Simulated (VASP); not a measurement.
# SrCd2Sb2 (P-3m1) in VASP: notebook, part 2 of 2

VASP 6.6.1.

## Step 5: Single point, PBEsol (biaxial strain in the a-b plane: -2.0 %)

INCAR reads:

```
SYSTEM = SrCd2Sb2
ALGO = Normal ; EDIFF = 1E-6
ENCUT = 520 ; GGA = PS
ISIF = 2 ; ISMEAR = 0
LASPH = .True. ; LCHARG = .False.
LREAL = .False. ; LWAVE = .False.
NBANDS = 30 ; NELM = 60
PREC = Accurate ; SIGMA = 0.1
```

KPOINTS reads:

```
k-points
0
Gamma
  12 12 6
  0 0 0
```

POSCAR reads:

```
SrCd2Sb2
1.0
    4.6069468780      0.0000000000      0.0000000000
   -2.3034734390      3.9897330303      0.0000000000
    0.0000000000      0.0000000000      7.8274353965
Sr Cd Sb
1 2 2
Direct
    0.0000000000      0.0000000000      0.0000000000
    0.3333333333      0.6666666667      0.6293145198
    0.6666666667      0.3333333333      0.3706854802
    0.3333333333      0.6666666667      0.2493843358
    0.6666666667      0.3333333333      0.7506156642
```

Potentials or basis: VASP PAW PBE potentials, release 64 (Sr_sv, Cd, Sb).

The run is started by

```sh
$ cat potpaw_PBE.64/Sr_sv/POTCAR potpaw_PBE.64/Cd/POTCAR potpaw_PBE.64/Sb/POTCAR > POTCAR
$ mpirun -np 1 vasp_std > vasp.out
```

OUTCAR:

```text
SYSTEM = SrCd2Sb2
   EDIFF = 1E-6
   ENCUT = 520
   GGA = PS
   ISIF = 2
   ISMEAR = 0
   LASPH = .True.
   LREAL = .False.
   NELM = 60
   PREC = Accurate

 ion  position               nearest neighbor table
   1  0.000  0.000  0.000-   4 3.30   5 3.30   5 3.30   4 3.30   5 3.30   4 3.30   2 3.94   3 3.94
                             2 3.94   3 3.94   3 3.94   2 3.94
   2  0.333  0.667  0.629-   5 2.82   5 2.82   5 2.82   4 2.97   3 3.34   3 3.34   3 3.34   1 3.94
                             1 3.94   1 3.94
   3  0.667  0.333  0.371-   4 2.82   4 2.82   4 2.82   5 2.97   2 3.34   2 3.34   2 3.34   1 3.94
                             1 3.94   1 3.94
   4  0.333  0.667  0.249-   3 2.82   3 2.82   3 2.82   2 2.97   1 3.30   1 3.30   1 3.30
   5  0.667  0.333  0.751-   2 2.82   2 2.82   2 2.82   3 2.97   1 3.30   1 3.30   1 3.30

  LATTYP: Found a hexagonal cell.
 ALAT       =     4.6069468780
 C/A-ratio  =     1.6990505000

  Lattice vectors:

 A1 = (   4.6069468780,   0.0000000000,   0.0000000000)
 A2 = (  -2.3034734390,   3.9897330303,   0.0000000000)
 A3 = (   0.0000000000,   0.0000000000,   7.8274353965)

Analysis of symmetry for initial positions (statically):
=====================================================================
 Subroutine PRICEL returns:
 Original cell was already a primitive cell.

 Routine SETGRP: Setting up the symmetry group for a
 hexagonal supercell.

 Subroutine GETGRP returns: Found 12 space group operations
 (whereof 12 operations were pure point group operations)
 out of a pool of 24 trial point group operations.

The static configuration has the point symmetry D_3d.

Analysis of symmetry for dynamics (positions and initial velocities):
=====================================================================
 Subroutine PRICEL returns:
 Original cell was already a primitive cell.

 Routine SETGRP: Setting up the symmetry group for a
 hexagonal supercell.

 Subroutine GETGRP returns: Found 12 space group operations
 (whereof 12 operations were pure point group operations)
 out of a pool of 24 trial point group operations.

The dynamic configuration has the point symmetry D_3d.
[... 128 lines left out ...]
  Thomas-Fermi vector in A             =   2.239429
   LORBIT       =      0    0 simple, 1 ext, 2 COOP (PROOUT), +10 PAW based schemes
   GGA     = PS    functional components
   LHFCALC =     F    Hartree Fock is set to
   AEXX    =    0.0000 exact exchange contribution
   IVDW    =     0    specifies the selected vdW correction
   LEPSILON=     F    determine dielectric tensor
   LRPA    =     F    only Hartree local field effects (RPA)
 non-spin polarized calculation
 Gauss-broadening in eV      SIGMA  =   0.10
  energy-cutoff  :      520.00
  volume of cell :      143.87
 maximum number of plane-waves:      3902
 NGX is ok and might be reduce to    36
   NGX = 17   NGY = 17   NGZ = 29

 number of electron      44.0000001 magnetization

 Free energy of the ion-electron system (eV)
  ---------------------------------------------------
  ext. energy  EPLUGINS =         0.00000000
  ---------------------------------------------------
  free energy    TOTEN  =       -15.83304190 eV

  energy without entropy =      -15.83292099  energy(sigma->0) =      -15.83298144

 E-fermi :   4.4696     XC(G=0):  -9.6644

 val. band max:        4.3753930462   @ k =   0.0000   0.0000   0.0000
 cond. band min:       4.5901649534   @ k =   0.0000   0.0000   0.1667
 fundamental gap:      0.2147719073
 Fermi energy:         4.4695818495

 k-point     1 :       0.0000    0.0000    0.0000
  band No.  band energies     occupation
      1     -31.4146      2.00000
      2     -13.5441      2.00000
      3     -13.4418      2.00000
      4     -13.4418      2.00000
      5      -6.3248      2.00000
      6      -5.8841      2.00000
[... 781 lines left out ...]
     29       7.7026      0.00000
     30       7.9894      0.00000

 [... further k-points ...]

------------------------ aborting loop because EDIFF is reached ----------------------------------------

  FORCE on cell =-STRESS in cart. coord.  units (eV):
  Direction    XX          YY          ZZ          XY          YZ          ZX
  --------------------------------------------------------------------------------------
  -------------------------------------------------------------------------------------
  Total        2.1760060      2.1760060      0.3396726      0.0000000      0.0000000      0.0000000
  in kB       24.2322726     24.2322726      3.7826365      0.0000000      0.0000000      0.0000000
  external PRESSURE =      17.4157272 kB  Pullay stress =       0.0000000 kB

 VOLUME and BASIS-vectors are now :
 -----------------------------------------------------------------------------
  energy-cutoff  :      520.00
  volume of cell :      143.87
      direct lattice vectors                 reciprocal lattice vectors
     4.606946878  0.000000000  0.000000000     0.217063497  0.125321668  0.000000000
    -2.303473439  3.989733030  0.000000000     0.000000000  0.250643337  0.000000000
     0.000000000  0.000000000  7.827435397     0.000000000  0.000000000  0.127755765

 POSITION                                       TOTAL-FORCE (eV/Angst)
 -----------------------------------------------------------------------------------
      0.00000      0.00000      0.00000         0.000000      0.000000      0.000000
     -0.00000      2.65982      4.92592        -0.000000     -0.000000     -0.049812
      2.30347      1.32991      2.90152         0.000000      0.000000      0.049812
     -0.00000      2.65982      1.95204        -0.000000     -0.000000     -0.015590
      2.30347      1.32991      5.87540         0.000000      0.000000      0.015590
 -----------------------------------------------------------------------------------
    total drift:                                0.000000     -0.000000      0.000000

  FREE ENERGIE OF THE ION-ELECTRON SYSTEM (eV)
  ---------------------------------------------------
  free  energy   TOTEN  =       -15.8330418999 eV

  energy  without entropy=      -15.8329209862  energy(sigma->0) =      -15.83298144
```

OSZICAR:

```text
N       E                     dE             d eps       ncg     rms          rms(c)
DAV:   1     0.291763297078E+03    0.29176E+03   -0.19932E+04  6000   0.132E+03
DAV:   2    -0.486621105876E+00   -0.29225E+03   -0.28335E+03  6606   0.316E+02
DAV:   3    -0.162834006401E+02   -0.15797E+02   -0.15649E+02  7798   0.744E+01
DAV:   4    -0.168529826673E+02   -0.56958E+00   -0.56821E+00  9468   0.906E+00
DAV:   5    -0.168601976925E+02   -0.72150E-02   -0.72144E-02  7462   0.102E+00    0.202E+01
DAV:   6    -0.158703181759E+02    0.98988E+00   -0.30412E+00  7158   0.136E+01    0.113E+01
DAV:   7    -0.158377630795E+02    0.32555E-01   -0.76075E-01  7092   0.413E+00    0.282E+00
DAV:   8    -0.158334415589E+02    0.43215E-02   -0.92738E-02  6716   0.253E+00    0.892E-01
DAV:   9    -0.158331046065E+02    0.33695E-03   -0.10027E-02  6876   0.838E-01    0.186E-01
DAV:  10    -0.158330258662E+02    0.78740E-04   -0.20295E-03  9100   0.384E-01    0.514E-02
DAV:  11    -0.158330349668E+02   -0.91006E-05   -0.16594E-04  6950   0.601E-02    0.382E-02
DAV:  12    -0.158330368544E+02   -0.18876E-05   -0.20613E-05  7396   0.270E-02    0.159E-02
DAV:  13    -0.158330421262E+02   -0.52718E-05   -0.10777E-05  6680   0.185E-02    0.758E-03
DAV:  14    -0.158330418999E+02    0.22629E-06   -0.11251E-06  4564   0.946E-03
   1 F= -.15833042E+02 E0= -.15832981E+02  d E =-.120914E-03
```

Run time: 2.7 min. Hardware: 1 thread of Intel Xeon 6975P-C (Granite Rapids), shared host; peak memory 0.57 GiB.

What came out:

| Quantity | Value |
| --- | --- |
| Free energy | -15.8330 eV |
| Pressure | 1.7 GPa |
| Largest force | 0.050 eV/Å |
| Band gap on the k mesh | 0.21 eV (least direct gap 0.36 eV) |

Forces on the atoms (eV/Å):
```
Sr   0.000  0.000  0.000
Cd   0.000  0.000 -0.050
Cd   0.000  0.000  0.050
Sb   0.000  0.000 -0.016
Sb   0.000  0.000  0.016
```

Caveat: the cell differs from its parent crystal (biaxial strain in the a-b plane: -2.0 %); semilocal functionals underestimate gaps, and a narrow one can read as zero; the PAW data sets were made with another functional, which shifts forces and pressure a little; spin-orbit coupling is left out, which moves the levels of the heavy elements. A k mesh can miss the band edges.

## Step 6: Single point, PBEsol (biaxial strain in the a-b plane: -2.0 %, then relaxed in part)

INCAR reads:

```
PREC = Accurate ; ENCUT = 520
EDIFF = 1E-6 ; ISMEAR = 0
SIGMA = 0.1 ; LREAL = F
LASPH = T ; NELM = 60
ALGO = Normal ; ISIF = 2
LWAVE = F ; LCHARG = F
GGA = PS ; NBANDS = 30
```

KPOINTS reads:

```
regular mesh
0
Gamma
  12 12 6
```

POSCAR reads:

```
SrCd2Sb2
1.0
    4.6069468780      0.0000000000      0.0000000000
   -2.3034734390      3.9897330303      0.0000000000
    0.0000000000      0.0000000000      7.8538524343
Sr Cd Sb
1 2 2
Direct
    0.0000000000      0.0000000000      0.0000000000
    0.3333333333      0.6666666667      0.6267678568
    0.6666666667      0.3333333333      0.3732321432
    0.3333333333      0.6666666667      0.2493955321
    0.6666666667      0.3333333333      0.7506044679
```

Potentials or basis: VASP PAW PBE potentials, release 64 (Sr_sv, Cd, Sb).

The run is started by

```sh
$ cat potpaw_PBE.64/Sr_sv/POTCAR potpaw_PBE.64/Cd/POTCAR potpaw_PBE.64/Sb/POTCAR > POTCAR
$ mpirun -np 1 vasp_std > vasp.out
```

OUTCAR:

```text
PREC = Accurate
   ENCUT = 520
   EDIFF = 1E-6
   ISMEAR = 0
   LREAL = F
   LASPH = T
   NELM = 60
   ISIF = 2
   GGA = PS

 ion  position               nearest neighbor table
   1  0.000  0.000  0.000-   4 3.30   5 3.30   5 3.30   4 3.30   5 3.30   4 3.30   2 3.96   3 3.96
                             2 3.96   3 3.96   3 3.96   2 3.96
   2  0.333  0.667  0.627-   5 2.83   5 2.83   5 2.83   4 2.96   3 3.32   3 3.32   3 3.32   1 3.96
                             1 3.96   1 3.96
   3  0.667  0.333  0.373-   4 2.83   4 2.83   4 2.83   5 2.96   2 3.32   2 3.32   2 3.32   1 3.96
                             1 3.96   1 3.96
   4  0.333  0.667  0.249-   3 2.83   3 2.83   3 2.83   2 2.96   1 3.30   1 3.30   1 3.30
   5  0.667  0.333  0.751-   2 2.83   2 2.83   2 2.83   3 2.96   1 3.30   1 3.30   1 3.30

  LATTYP: Found a hexagonal cell.
 ALAT       =     4.6069468780
 C/A-ratio  =     1.7047846746

  Lattice vectors:

 A1 = (   4.6069468780,   0.0000000000,   0.0000000000)
 A2 = (  -2.3034734390,   3.9897330303,   0.0000000000)
 A3 = (   0.0000000000,   0.0000000000,   7.8538524343)

Analysis of symmetry for initial positions (statically):
=====================================================================
 Subroutine PRICEL returns:
 Original cell was already a primitive cell.

 Routine SETGRP: Setting up the symmetry group for a
 hexagonal supercell.

 Subroutine GETGRP returns: Found 12 space group operations
 (whereof 12 operations were pure point group operations)
 out of a pool of 24 trial point group operations.

The static configuration has the point symmetry D_3d.

Analysis of symmetry for dynamics (positions and initial velocities):
=====================================================================
 Subroutine PRICEL returns:
 Original cell was already a primitive cell.

 Routine SETGRP: Setting up the symmetry group for a
 hexagonal supercell.

 Subroutine GETGRP returns: Found 12 space group operations
[... 130 lines left out ...]
  volume/ion in A,a.u.               =      28.87       194.83
  Fermi-wavevector in a.u.,A,eV,Ry     =   1.101740  2.081987 16.515175  1.213831
  Thomas-Fermi vector in A             =   2.238172
   LORBIT       =      0    0 simple, 1 ext, 2 COOP (PROOUT), +10 PAW based schemes
   GGA     = PS    functional components
   LHFCALC =     F    Hartree Fock is set to
   AEXX    =    0.0000 exact exchange contribution
   IVDW    =     0    specifies the selected vdW correction
   LEPSILON=     F    determine dielectric tensor
   LRPA    =     F    only Hartree local field effects (RPA)
 non-spin polarized calculation
 Gauss-broadening in eV      SIGMA  =   0.10
  energy-cutoff  :      520.00
  volume of cell :      144.36
 maximum number of plane-waves:      3917
 NGX is ok and might be reduce to    36
   NGX = 17   NGY = 17   NGZ = 29

 number of electron      44.0000014 magnetization

 Free energy of the ion-electron system (eV)
  ---------------------------------------------------
  ext. energy  EPLUGINS =         0.00000000
  ---------------------------------------------------
  free energy    TOTEN  =       -15.83486939 eV

  energy without entropy =      -15.83475908  energy(sigma->0) =      -15.83481423

 E-fermi :   4.4599     XC(G=0):  -9.6493

 val. band max:        4.3612759958   @ k =   0.0000   0.0000   0.0000
 cond. band min:       4.5846811046   @ k =   0.0000   0.0000   0.1667
 fundamental gap:      0.2234051088
 Fermi energy:         4.4599406561

 k-point     1 :       0.0000    0.0000    0.0000
  band No.  band energies     occupation
      1     -31.4535      2.00000
      2     -13.5775      2.00000
      3     -13.4795      2.00000
      4     -13.4795      2.00000
      5      -6.3339      2.00000
      6      -5.8963      2.00000
[... 781 lines left out ...]
     29       7.6600      0.00000
     30       7.9521      0.00000

 [... further k-points ...]

------------------------ aborting loop because EDIFF is reached ----------------------------------------

  FORCE on cell =-STRESS in cart. coord.  units (eV):
  Direction    XX          YY          ZZ          XY          YZ          ZX
  --------------------------------------------------------------------------------------
  -------------------------------------------------------------------------------------
  Total        2.0052779      2.0052779      0.2034870     -0.0000000      0.0000000      0.0000000
  in kB       22.2559103     22.2559103      2.2584342     -0.0000000      0.0000000      0.0000000
  external PRESSURE =      15.5900849 kB  Pullay stress =       0.0000000 kB

 VOLUME and BASIS-vectors are now :
 -----------------------------------------------------------------------------
  energy-cutoff  :      520.00
  volume of cell :      144.36
      direct lattice vectors                 reciprocal lattice vectors
     4.606946878  0.000000000  0.000000000     0.217063497  0.125321668  0.000000000
    -2.303473439  3.989733030  0.000000000     0.000000000  0.250643337  0.000000000
     0.000000000  0.000000000  7.853852434     0.000000000  0.000000000  0.127326049

 POSITION                                       TOTAL-FORCE (eV/Angst)
 -----------------------------------------------------------------------------------
      0.00000      0.00000      0.00000        -0.000000      0.000000      0.000000
     -0.00000      2.65982      4.92254        -0.000000      0.000000      0.005441
      2.30347      1.32991      2.93131         0.000000     -0.000000     -0.005441
     -0.00000      2.65982      1.95872        -0.000000      0.000000     -0.013586
      2.30347      1.32991      5.89514         0.000000     -0.000000      0.013586
 -----------------------------------------------------------------------------------
    total drift:                                0.000000     -0.000000      0.000000

  FREE ENERGIE OF THE ION-ELECTRON SYSTEM (eV)
  ---------------------------------------------------
  free  energy   TOTEN  =       -15.8348693859 eV

  energy  without entropy=      -15.8347590785  energy(sigma->0) =      -15.83481423
```

It took 2.6 min on 1 thread of Intel Xeon 6975P-C (Granite Rapids), shared host; peak memory 0.57 GiB.

What came out:

| Property | Result |
| --- | --- |
| Free energy | -15.8349 eV |
| Pressure | 1.6 GPa |
| Largest force | 0.014 eV/Å |
| Band gap on the k mesh | 0.22 eV (least direct gap 0.37 eV) |

Forces on the atoms (eV/Å):
```
Sr   0.000  0.000  0.000
Cd   0.000  0.000  0.005
Cd   0.000  0.000 -0.005
Sb   0.000  0.000 -0.014
Sb   0.000  0.000  0.014
```

Caveat: the cell differs from its parent crystal (biaxial strain in the a-b plane: -2.0 %, then relaxed in part); semilocal functionals underestimate gaps, and a narrow one can read as zero; the PAW data sets were made with another functional, which shifts forces and pressure a little; spin-orbit coupling is left out, which moves the levels of the heavy elements.

## Step 7: Summary

```csv
cell,gap on the mesh (eV),pressure (GPa),largest force (eV/Å)
"a = 4.795, b = 4.795, c = 7.642 Å, angles 90.0, 90.0, 120.0°, 5 atoms, atomic positions A",none,-1.0,0.05
"a = 4.842, b = 4.842, c = 7.555 Å, angles 90.0, 90.0, 120.0°, 5 atoms, atomic positions B",none,-1.4,0.01
"a = 4.842, b = 4.842, c = 7.595 Å, angles 90.0, 90.0, 120.0°, 5 atoms, atomic positions C",none,-1.6,0.04
"a = 4.607, b = 4.607, c = 7.827 Å, angles 90.0, 90.0, 120.0°, 5 atoms, atomic positions D",0.21,1.7,0.05
"a = 4.607, b = 4.607, c = 7.854 Å, angles 90.0, 90.0, 120.0°, 5 atoms, atomic positions E",0.22,1.6,0.01
```

Alike in all rows: task single point; level PBEsol; potentials or basis VASP PAW PBE potentials, release 64 (Sr_sv, Cd, Sb); no spin polarisation; k mesh 12 × 12 × 6; cutoff (eV) 520; smearing gaussian 0.1 eV.

Caveats: semilocal functionals underestimate gaps, and a narrow one can read as zero; the PAW data sets were made with another functional, which shifts forces and pressure a little; spin-orbit coupling is left out, which moves the levels of the heavy elements.

Total energies depend on the potentials used, so only differences within one code and one set of settings carry meaning.

The gap in the log of VASP goes by the Fermi energy; the results here count the filled bands.